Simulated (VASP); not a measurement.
A run of VASP 6.6.1 is set up as follows.

File INCAR:

```
SYSTEM = Mg9O8
PREC = Accurate
ENCUT = 520
EDIFF = 1E-6
ISMEAR = 0
SIGMA = 0.05
LREAL = Auto
LASPH = .True.
NELM = 100
ALGO = Normal
ISIF = 2
LWAVE = .False.
LCHARG = .False.
GGA = PE
NBANDS = 47
```

KPOINTS

```
regular mesh
0
Gamma
  2 2 2
  0 0 0
```

POSCAR

```
Mg9O8
1.0
    0.0000000000      4.0260000000      4.0260000000
    4.0260000000      0.0000000000      4.0260000000
    4.0260000000      4.0260000000      0.0000000000
Mg O
9 8
Direct
    0.0007779434     -0.0155178838      0.0143397914
    0.0408107303     -0.0259212618      0.5004453552
    0.0102193244      0.4936679086     -0.0031475410
   -0.0000545206      0.4898841282      0.5122730999
    0.4780301788      0.0003508445      0.0449834824
    0.4853938152     -0.0262425484      0.5009658470
    0.5003397914      0.4938686041     -0.0029796324
    0.4815977397      0.6114280924      0.4260224789
    0.5972239195      0.1925537755      0.6135366369
    0.2421265524      0.2578900894      0.2591970939
    0.2270291853      0.2159623696      0.7821896423
    0.2351733731      0.7515789866      0.2390951316
    0.2386381023      0.7494073522      0.7742071535
    0.7654077248      0.2357318679      0.2353558122
    0.7755694237      0.2170475658      0.7813344511
    0.7751592151      0.7509629906      0.2399461003
    0.7403277447      0.7687373323      0.7518212866
```

Potentials or basis: VASP PAW PBE potentials, release 64 (Mg, O).

Launch:

```console
$ cat potpaw_PBE.64/Mg/POTCAR potpaw_PBE.64/O/POTCAR > POTCAR
$ mpirun -np 1 vasp_std > vasp.out
```

(1) What does it give for the band gap on the k mesh?

(2) What does it give for the pressure?

(3) Predict the largest force.

Results:

(1) none (metal or under the smearing width).

(2) 87.7 GPa.

(3) 1.004 eV/Å.

Caveat: the k mesh is coarse (spacing up to 0.68 Å⁻¹), so the values aren't converged; the pressure on the cell as given is tens of GPa.

Time and hardware: the PBE single point behind this (17 atoms in its input) took 1.7 min on one MPI rank of Intel Xeon Platinum 8375C (Ice Lake). The host was shared with other jobs, which can slow a run.
